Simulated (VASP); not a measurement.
# A VASP study of KScSe2 (PBE): structure first, properties next, part 4 of 5

What structure does KScSe2 take at this level, and what are its properties? The cell is invented: it takes the structure of a Materials Project entry for ScAgSe2 (space group 164 there), with some of its atoms replaced by other elements, volume scaled by an estimate. It may not be a known or stable phase.

VASP 6.6.1, plane waves and PAW; the level of theory is named at each step.

Still holding for the runs below: Spin-orbit coupling is off here; it would split degenerate levels, and it lifts a valence top of Se p states by about 0.1 eV.

So far, gap on the k-mesh (eV): step 2 (rough relaxation of the start cell) 1.45; step 3 (relaxing cell and atoms (PBE)) 1.41; step 4 (single point with fields (PBE)) 1.41; step 6 (total and projected DOS (PBE)) 1.42.

## 7. Band structure (TB-mBJ)

This step: TB-mBJ; plane waves and PAW (Se, Sc_sv, K_sv); invented cell (VASP 6.6.1).

The mesh alone shows little of the dispersion and can miss band extrema, so KPOINTS_OPT adds a path through the symmetry points after the self-consistent cycle. TB-mBJ is a local potential fitted to gaps: it costs far less than a hybrid but gives no energy.

Contents of INCAR:

```
SYSTEM = KScSe2
PREC = Accurate
ENCUT = 400
EDIFF = 1E-06
NELM = 150
ISMEAR = -1
SIGMA = 0.05
LREAL = .FALSE.
ALGO = Normal
METAGGA = MBJ
LASPH = .TRUE.
NBANDS = 30
LORBIT = 11
LWAVE = .FALSE.
LCHARG = .FALSE.
KPAR = 2
```

Contents of POSCAR:

```
KScSe2
1.0
    3.9936107685      0.0000000000      0.0000000000
   -1.9968053843      3.4585680172      0.0000000000
    0.0000000000      0.0000000000      7.7827775027
Se Sc K
2 1 1
Direct
    0.3333333300      0.6666666700      0.1935507779
    0.6666666700      0.3333333300      0.8064492221
    0.0000000000      0.0000000000      0.0000000000
    0.0000000000      0.0000000000      0.5000000000
```

Contents of KPOINTS:

```
Automatic mesh
0
Gamma
8 8 4
0 0 0
```

Contents of KPOINTS_OPT:

```
Line mode
16
Line-mode
Reciprocal
  0.00000000   0.00000000   0.00000000 GAMMA
  0.50000000   0.00000000   0.00000000 M

  0.50000000   0.00000000   0.00000000 M
  0.33333333   0.33333333   0.00000000 K

  0.33333333   0.33333333   0.00000000 K
  0.00000000   0.00000000   0.00000000 GAMMA

  0.00000000   0.00000000   0.00000000 GAMMA
  0.00000000   0.00000000   0.50000000 A

  0.00000000   0.00000000   0.50000000 A
  0.50000000   0.00000000   0.50000000 L

  0.50000000   0.00000000   0.50000000 L
  0.33333333   0.33333333   0.50000000 H

  0.33333333   0.33333333   0.50000000 H
  0.00000000   0.00000000   0.50000000 A

  0.50000000   0.00000000   0.50000000 L
  0.50000000   0.00000000   0.00000000 M

  0.33333333   0.33333333   0.00000000 K
  0.33333333   0.33333333   0.50000000 H
```

Potentials, in the order of the species: Se, Sc_sv and K_sv (PBE family, release 64).

Command:

```bash
$ mpirun -np 2 vasp_std
```

Output:

```text
[banner, memory and clock lines left out]
running    2 mpi-ranks, on    1 nodes
 distrk:  each k-point on    1 cores,    2 groups
 distr:  one band on    1 cores,    1 groups

 POSCAR found type information on POSCAR SeScK
 POSCAR found :  3 types and       4 ions
|                                                                             |
|               ----> ADVICE to this user running VASP <----                  |
|                                                                             |
|     You enforced a specific xc type in the INCAR file but a different       |
|     [... a line on the potential file left out ...]
|     I HOPE YOU KNOW WHAT YOU ARE DOING!                                     |
|                                                                             |

 LDA part: xc-table for (None), standard interpolation
 POSCAR, INCAR and KPOINTS ok, starting setup
 FFT: planning ... GRIDC
 FFT: planning ... GRID_SOFT
 FFT: planning ... GRID
 WAVECAR not read
 entering main loop
       N       E                     dE             d eps       ncg     rms          rms(c)
DAV:   1     0.595833017122E+03    0.59583E+03   -0.11080E+04  2124   0.798E+02
DAV:   2     0.356236582745E+03   -0.23960E+03   -0.22289E+03  2122   0.281E+02
DAV:   3     0.335483707822E+03   -0.20753E+02   -0.20282E+02  3554   0.723E+01
DAV:   4     0.334356362756E+03   -0.11273E+01   -0.11055E+01  3522   0.137E+01
DAV:   5     0.334300353245E+03   -0.56010E-01   -0.55989E-01  2738   0.192E+00    0.142E+01
DAV:   6     0.337897530971E+03    0.35972E+01   -0.17367E+01  3144   0.336E+01    0.901E+00
DAV:   7     0.338571074807E+03    0.67354E+00   -0.27192E+00  2776   0.944E+00    0.665E+00
DAV:   8     0.339271509756E+03    0.70043E+00   -0.46800E-01  2920   0.387E+00    0.493E+00
DAV:   9     0.340732170588E+03    0.14607E+01   -0.53048E-01  2516   0.452E+00    0.137E+00
DAV:  10     0.340369646726E+03   -0.36252E+00   -0.31318E-01  2924   0.374E+00    0.277E+00
DAV:  11     0.341384395567E+03    0.10147E+01   -0.90555E-02  2566   0.206E+00    0.142E+00
DAV:  12     0.340717307533E+03   -0.66709E+00   -0.12412E-01  2506   0.218E+00    0.212E+00
DAV:  13     0.340828445630E+03    0.11114E+00   -0.79883E-02  2298   0.161E+00    0.524E-01
DAV:  14     0.340762739618E+03   -0.65706E-01   -0.71992E-03  2604   0.515E-01    0.100E+00
DAV:  15     0.340802876482E+03    0.40137E-01   -0.81813E-04  3244   0.218E-01    0.671E-01
DAV:  16     0.340823940192E+03    0.21064E-01   -0.38698E-04  2690   0.123E-01    0.608E-01
DAV:  17     0.340838379447E+03    0.14439E-01   -0.50352E-05  3036   0.355E-02    0.587E-01
DAV:  18     0.340889142846E+03    0.50763E-01   -0.28403E-04  2390   0.993E-02    0.398E-01
DAV:  19     0.340915234894E+03    0.26092E-01   -0.29175E-04  2514   0.972E-02    0.365E-01
DAV:  20     0.340919548580E+03    0.43137E-02   -0.51508E-05  2716   0.467E-02    0.379E-01
DAV:  21     0.340923434880E+03    0.38863E-02   -0.55523E-06  2896   0.138E-02    0.367E-01
DAV:  22     0.340933055981E+03    0.96211E-02   -0.14681E-05  2400   0.194E-02    0.321E-01
DAV:  23     0.340958408542E+03    0.25353E-01   -0.81452E-05  2470   0.520E-02    0.208E-01
DAV:  24     0.340990794735E+03    0.32386E-01   -0.16068E-04  2396   0.733E-02    0.101E-01
DAV:  25     0.341013313041E+03    0.22518E-01   -0.11906E-04  2594   0.650E-02    0.478E-02
DAV:  26     0.341040715000E+03    0.27402E-01   -0.97609E-05  2602   0.608E-02    0.434E-02
DAV:  27     0.341054631826E+03    0.13917E-01   -0.70387E-05  2594   0.492E-02    0.662E-02
DAV:  28     0.341059908283E+03    0.52765E-02   -0.11133E-05  3166   0.235E-02    0.662E-02
DAV:  29     0.341066228532E+03    0.63202E-02   -0.68758E-06  2542   0.168E-02    0.816E-02
DAV:  30     0.341065105121E+03   -0.11234E-02   -0.37918E-06  2650   0.120E-02    0.641E-02
[...]
DAV:  57     0.341048449606E+03    0.13120E-04   -0.13424E-09  1104   0.256E-04    0.125E-04
DAV:  58     0.341048424807E+03   -0.24799E-04   -0.75922E-10  1092   0.207E-04    0.164E-04
DAV:  59     0.341048444446E+03    0.19639E-04   -0.57623E-10  1086   0.145E-04    0.626E-05
DAV:  60     0.341048428842E+03   -0.15604E-04   -0.43716E-10  1086   0.120E-04    0.108E-04
DAV:  61     0.341048454401E+03    0.25558E-04   -0.35698E-10  1086   0.115E-04    0.336E-05
DAV:  62     0.341048455644E+03    0.12432E-05   -0.27123E-10  1086   0.918E-05    0.185E-05
DAV:  63     0.341048457763E+03    0.21189E-05   -0.19693E-10  1086   0.713E-05    0.214E-05
DAV:  64     0.341048454402E+03   -0.33612E-05   -0.15299E-10  1086   0.547E-05    0.143E-05
DAV:  65     0.341048458328E+03    0.39259E-05   -0.12193E-10  1086   0.494E-05    0.162E-05
DAV:  66     0.341048459340E+03    0.10123E-05   -0.10007E-10  1080   0.423E-05    0.136E-05
DAV:  67     0.341048458215E+03   -0.11244E-05   -0.72841E-11  1068   0.364E-05    0.962E-06
DAV:  68     0.341048458413E+03    0.19768E-06   -0.61814E-11  1068   0.307E-05
   1 F= 0.34104846E+03 E0= 0.34104846E+03  d E =-.494230E-10
 Start KPOINTS_OPT (optional k-point list driver)
k-point batch [1-35\144]
       N       E                     dE             ncg
DAV:   1    -0.515396967962E+04   -0.28781E+05     2124
DAV:   2    -0.138713369411E+05   -0.87174E+04     2100
DAV:   3    -0.145089434182E+05   -0.63761E+03     3344
DAV:   4    -0.145369363219E+05   -0.27993E+02     3044
DAV:   5    -0.145390067715E+05   -0.20704E+01     3486
DAV:   6    -0.145390320669E+05   -0.25295E-01     3094
DAV:   7    -0.145390324458E+05   -0.37887E-03     3230
DAV:   8    -0.145390324514E+05   -0.55728E-05     2746
DAV:   9    -0.145390324516E+05   -0.22778E-06     1980
[...]
k-point batch [141-144\144]
       N       E                     dE             ncg
DAV:   1     0.251989019343E+05   -0.43071E+04      248
DAV:   2     0.242412371129E+05   -0.95766E+03      240
DAV:   3     0.241688256340E+05   -0.72411E+02      386
DAV:   4     0.241656425869E+05   -0.31830E+01      336
DAV:   5     0.241654489755E+05   -0.19361E+00      394
DAV:   6     0.241654417570E+05   -0.72185E-02      362
DAV:   7     0.241654417150E+05   -0.41976E-04      364
DAV:   8     0.241654417144E+05   -0.62652E-06      314
```

The job ended after 7.4 min (2 MPI ranks of AMD EPYC 7R43, shared host; peak memory 0.52 GiB).

OUTCAR, selected parts (step 7):

```text
   NELECT =      32.0000    total number of electrons

 E-fermi :   3.2412

 k-point     1 :       0.0000    0.0000    0.0000
  band No.  band energies     occupation
    ...
     12       0.5661      2.00000
     13       0.5661      2.00000
     14       1.5855      2.00000
     15       2.1572      2.00000
     16       2.1572      2.00000
     17       4.7632      0.00000
     18       4.7632      0.00000
     19       4.8914      0.00000
     20       6.1144      0.00000
     21       6.1144      0.00000
    ...

  Total      -56.0817711    -56.0817594    -57.0510894      0.0000000      0.0000000      0.0000000
  in kB     -835.8640215   -835.8638469   -850.3111106      0.0000000      0.0000000      0.0000000
  external PRESSURE =    -840.6796597 kB  Pullay stress =       0.0000000 kB

 POSITION                                       TOTAL-FORCE (eV/Angst)
 -----------------------------------------------------------------------------------
     -0.00000      2.30571      1.50636         0.000000      0.000000     -0.418591
      1.99681      1.15286      6.27641        -0.000000      0.000000      0.418591
      0.00000      0.00000      0.00000        -0.000000      0.000000      0.000000
      0.00000      0.00000      3.89139        -0.000000      0.000000      0.000000
 -----------------------------------------------------------------------------------
    total drift:                                0.000000      0.000000      0.000000

  FREE ENERGIE OF THE ION-ELECTRON SYSTEM (eV)
  ---------------------------------------------------
  free  energy   TOTEN  =       341.0484584131 eV

  energy  without entropy=      341.0484584132  energy(sigma->0) =      341.04845841

[... 8 parts as in an earlier step ...]

[... 9 further parts left out ...]
```

This functional is a potential without an energy, so its energies, forces and stress mean nothing and are not read. The PAW data sets were made with PBE, which is usual practice but a small mismatch for other functionals.

This step gave:

```yaml
scf_cycles: 68
irreducible_k_points: 35
fermi_energy: 3.241 eV
least_gap_on_mesh_and_path: 2.167 eV
least_direct_gap_on_mesh_and_path: 2.606 eV
conduction_bottom_at_k: 0.5, 0, 0
```

The electronic bands at the labelled points (eV, zero at the valence-band top; v1 is the highest filled band, c1 the lowest empty one):

```tsv
point	v4	v3	v2	v1	c1	c2	c3	c4
Γ	-1.59	-0.57	0.00	0.00	2.61	2.61	2.73	3.96
0.47 of the way	-1.63	-1.55	-0.61	-0.57	2.46	3.17	3.20	3.64
M	-1.73	-1.52	-1.33	-1.02	2.17	3.30	3.47	4.07
0.53 of the way	-1.91	-1.61	-1.48	-1.36	2.62	3.27	3.37	3.82
K	-2.56	-1.52	-1.52	-1.51	2.92	3.31	3.31	3.74
0.53 of the way	-1.86	-1.57	-0.88	-0.68	2.74	2.97	3.39	3.54
Γ	-1.59	-0.57	0.00	0.00	2.61	2.61	2.73	3.96
0.47 of the way	-1.58	-0.83	-0.03	-0.03	2.61	2.61	2.85	4.02
A	-1.56	-1.17	-0.07	-0.07	2.62	2.62	2.98	4.11
0.53 of the way	-1.65	-1.51	-0.73	-0.71	2.43	3.23	3.31	3.52
L	-1.54	-1.48	-1.42	-1.08	2.25	3.32	3.48	4.16
0.47 of the way	-1.71	-1.66	-1.45	-1.41	2.60	3.26	3.40	3.84
H	-2.53	-1.71	-1.56	-1.56	2.98	3.32	3.32	3.74
0.47 of the way	-1.78	-1.58	-1.11	-0.75	2.80	2.93	3.37	3.64
A	-1.56	-1.17	-0.07	-0.07	2.62	2.62	2.98	4.11
jump to L	-1.54	-1.48	-1.42	-1.08	2.25	3.32	3.48	4.16
0.53 of the way	-1.64	-1.51	-1.37	-1.05	2.20	3.31	3.47	4.12
M	-1.73	-1.52	-1.33	-1.02	2.17	3.30	3.47	4.07
jump to K	-2.56	-1.52	-1.52	-1.51	2.92	3.31	3.31	3.74
0.53 of the way	-2.54	-1.61	-1.54	-1.54	2.96	3.31	3.31	3.74
H	-2.53	-1.71	-1.56	-1.56	2.98	3.32	3.32	3.74
```

Of the projections kept (Se, Sc, K), the largest for each band there; the rest of the weight can lie on other orbitals:

```tsv
point	v4	v3	v2	v1	c1	c2	c3	c4
Γ	Se 0.64	Se 0.96	Se 0.97	Se 0.97	Sc 0.97	Sc 0.97	Sc 0.91	Sc 0.73
M	Se 0.74	Se 0.67	Se 0.93	Se 0.93	Sc 0.91	Sc 0.97	Sc 0.97	Sc 0.85
K	Se 0.83	Se 0.76	Se 0.76	Se 0.90	Sc 0.96	Sc 0.93	Sc 0.93	Sc 0.87
Γ	Se 0.64	Se 0.96	Se 0.97	Se 0.97	Sc 0.97	Sc 0.97	Sc 0.91	Sc 0.73
A	Se 0.63	Se 0.95	Se 0.96	Se 0.96	Sc 0.98	Sc 0.98	Sc 0.92	Sc 0.73
L	Se 0.73	Se 0.66	Se 0.93	Se 0.93	Sc 0.92	Sc 0.98	Sc 0.98	Sc 0.81
```

The gap moves by +0.76 eV against PBE.

## 8. Starting orbitals for the hybrid

This step: PBE; plane waves and PAW (Se, Sc_sv, K_sv); invented cell (VASP 6.6.1).

A hybrid converges badly from random orbitals, so a cheap semilocal run writes a WAVECAR on the same mesh first.

Contents of INCAR:

```
SYSTEM = KScSe2
PREC = Accurate
ENCUT = 400
EDIFF = 1E-05
NELM = 100
ISMEAR = -1
SIGMA = 0.05
LREAL = .FALSE.
ALGO = Normal
GGA = PE
NBANDS = 22
LORBIT = 11
LWAVE = .TRUE.
LCHARG = .FALSE.
KPAR = 2
```

POSCAR is that of step 7.

Contents of KPOINTS:

```
Automatic mesh
0
Gamma
4 4 2
0 0 0
```

Command:

```bash
$ mpirun -np 2 vasp_std
```

Output:

```text
[... set-up lines as in an earlier step ...]
 entering main loop
       N       E                     dE             d eps       ncg     rms          rms(c)
DAV:   1     0.272757943149E+03    0.27276E+03   -0.11921E+04   352   0.110E+03
DAV:   2     0.575082474236E+01   -0.26701E+03   -0.25631E+03   384   0.373E+02
DAV:   3    -0.221272052767E+02   -0.27878E+02   -0.27053E+02   640   0.104E+02
DAV:   4    -0.232159912487E+02   -0.10888E+01   -0.10846E+01   488   0.174E+01
DAV:   5    -0.232906238248E+02   -0.74633E-01   -0.74580E-01   604   0.370E+00    0.874E+00
DAV:   6    -0.207049762909E+02    0.25856E+01   -0.65585E+00   500   0.225E+01    0.392E+00
DAV:   7    -0.206614807495E+02    0.43496E-01   -0.62097E-01   468   0.455E+00    0.253E+00
DAV:   8    -0.206499779361E+02    0.11503E-01   -0.18299E-01   456   0.267E+00    0.547E-01
DAV:   9    -0.206491839824E+02    0.79395E-03   -0.51820E-02   546   0.209E+00    0.292E-01
DAV:  10    -0.206490004630E+02    0.18352E-03   -0.74980E-03   522   0.108E+00    0.142E-01
DAV:  11    -0.206491238204E+02   -0.12336E-03   -0.16302E-03   512   0.489E-01    0.640E-02
DAV:  12    -0.206491975876E+02   -0.73767E-04   -0.20506E-04   508   0.119E-01    0.250E-02
DAV:  13    -0.206492554189E+02   -0.57831E-04   -0.10007E-04   368   0.621E-02    0.120E-02
DAV:  14    -0.206492544177E+02    0.10012E-05   -0.65642E-06   328   0.354E-02
   1 F= -.20649254E+02 E0= -.20649254E+02  d E =-.264252E-06
 writing wavefunctions
```

Wall time 13 s (2 MPI ranks); peak memory 0.34 GiB; 24 s of CPU time.

Parts of OUTCAR (step 8):

```text
   k-points           NKPTS =      8   k-points in BZ     NKDIM =      8   number of bands    NBANDS=     22

   NELECT =      32.0000    total number of electrons

 E-fermi :   2.8139

 k-point     1 :       0.0000    0.0000    0.0000
  band No.  band energies     occupation
    ...
     12       0.4589      2.00000
     13       0.4589      2.00000
     14       1.4977      2.00000
     15       2.1324      2.00000
     16       2.1324      2.00000
     17       3.8980      0.00000
     18       4.0336      0.00000
     19       4.0336      0.00000
     20       5.1281      0.00000
     21       5.9008      0.00000
    ...

  Total        0.1627380      0.1627380     -0.0106853     -0.0000000      0.0000000      0.0000000
  in kB        2.4255092      2.4255087     -0.1592584     -0.0000000      0.0000000      0.0000000
  external PRESSURE =       1.5639199 kB  Pullay stress =       0.0000000 kB

 POSITION                                       TOTAL-FORCE (eV/Angst)
 -----------------------------------------------------------------------------------
     -0.00000      2.30571      1.50636         0.000000      0.000000     -0.004157
      1.99681      1.15286      6.27641         0.000000     -0.000000      0.004157
      0.00000      0.00000      0.00000        -0.000000      0.000000      0.000000
      0.00000      0.00000      3.89139        -0.000000      0.000000      0.000000
 -----------------------------------------------------------------------------------
    total drift:                                0.000000      0.000000      0.000000

  FREE ENERGIE OF THE ION-ELECTRON SYSTEM (eV)
  ---------------------------------------------------
  free  energy   TOTEN  =       -20.6492544177 eV

  energy  without entropy=      -20.6492541534  energy(sigma->0) =      -20.64925429

[... 6 parts as in an earlier step ...]

[... 10 further parts left out ...]
```

This step gave:

```yaml
scf_cycles: 14
bands: 22
irreducible_k_points: 8
free_energy_toten: -20.65 eV
fermi_energy: 2.814 eV
pressure: 0.1564 GPa
gap_on_the_k_mesh: 1.384 eV
least_direct_gap_on_the_k_mesh: 1.766 eV
```

The run ends at a pressure of 0.16 GPa, with forces up to 0.0042 eV/Å.

(Part 4 of 5 ends here.)

[Lines on the potential files, build, host, timing and source positions are cut from VASP's logs without a mark.]

[Logs are printed without paths, hosts, clocks, repeated set-up lines and the standing remarks that a program may print on its own settings, such as how far it seeks lower states.]

[Hosts, paths, dates, database ids (printed as entryN), source tags and the programs' standing remarks are cut or masked in the printed files.]

[A measured line is paired with the nearest computed mode of its activity, which favours agreement.]

[In band tables of VASP the shares of atoms and orbitals are scaled to a sum of 1 inside the atoms' spheres.]
